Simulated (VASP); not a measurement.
Here is a VASP 6.6.1 calculation.

POSCAR

```
Ca3PbO
1.0
    4.8470000000      0.0000000000      0.0000000000
    0.0000000000      4.8470000000      0.0000000000
    0.0000000000      0.0000000000      4.8470000000
Pb Ca O
1 3 1
Direct
    0.0000000000      0.0000000000      0.0000000000
    0.5000000000      0.5000000000      0.0000000000
    0.5000000000      0.0000000000      0.5000000000
    0.0000000000      0.5000000000      0.5000000000
    0.5000000000      0.5000000000      0.5000000000
```

INCAR.step1

```
SYSTEM = Ca3PbO
  PREC = Accurate
  ENCUT = 520
  EDIFF = 1E-6
  ISMEAR = -1
  SIGMA = 0.05
  LREAL = .FALSE.
  LASPH = .TRUE.
  NELM = 60
  ALGO = Normal
  ISIF = 2
  LWAVE = .FALSE.
  LCHARG = .TRUE.
  GGA = AM
```

The input KPOINTS.step1:

```
Automatic mesh
0
G
  6 6 6
  0 0 0
```

Contents of INCAR.step2:

```
SYSTEM = Ca3PbO
  PREC = Accurate
  ENCUT = 520
  EDIFF = 1E-6
  ISMEAR = 0
  SIGMA = 0.05
  LREAL = .FALSE.
  LASPH = .TRUE.
  NELM = 60
  ALGO = Normal
  ISIF = 2
  LWAVE = .FALSE.
  LCHARG = .FALSE.
  GGA = AM
  ICHARG = 11
```

KPOINTS.step2

```
path GXMGRX,MR
15
line-mode
reciprocal
 0.0000000000  0.0000000000  0.0000000000  G
 0.0000000000  0.5000000000  0.0000000000  X

 0.0000000000  0.5000000000  0.0000000000  X
 0.5000000000  0.5000000000  0.0000000000  M

 0.5000000000  0.5000000000  0.0000000000  M
 0.0000000000  0.0000000000  0.0000000000  G

 0.0000000000  0.0000000000  0.0000000000  G
 0.5000000000  0.5000000000  0.5000000000  R

 0.5000000000  0.5000000000  0.5000000000  R
 0.0000000000  0.5000000000  0.0000000000  X

 0.5000000000  0.5000000000  0.0000000000  M
 0.5000000000  0.5000000000  0.5000000000  R
```

Potentials or basis: VASP PAW PBE potentials, release 64 (Pb_d, Ca_sv, O).

The run is started by

```bash
$ cat potpaw_PBE.64/Pb_d/POTCAR potpaw_PBE.64/Ca_sv/POTCAR potpaw_PBE.64/O/POTCAR > POTCAR
$ cp INCAR.step1 INCAR
$ cp KPOINTS.step1 KPOINTS
$ mpirun -np 1 vasp_std > vasp.out
$ cp INCAR.step2 INCAR
$ cp KPOINTS.step2 KPOINTS
$ mpirun -np 1 vasp_std > vasp.out
```

(1) What does it give for the band gap along the path?

Results:

(1) none (metal or under the smearing width).

Caveat: spin-orbit coupling is left out, which moves the levels of the heavy elements.

The AM05 band structure behind this (5 atoms in its input) took 3.5 min of wall time on one MPI rank of Intel Xeon Platinum 8488C (Sapphire Rapids). The host was shared with other jobs.
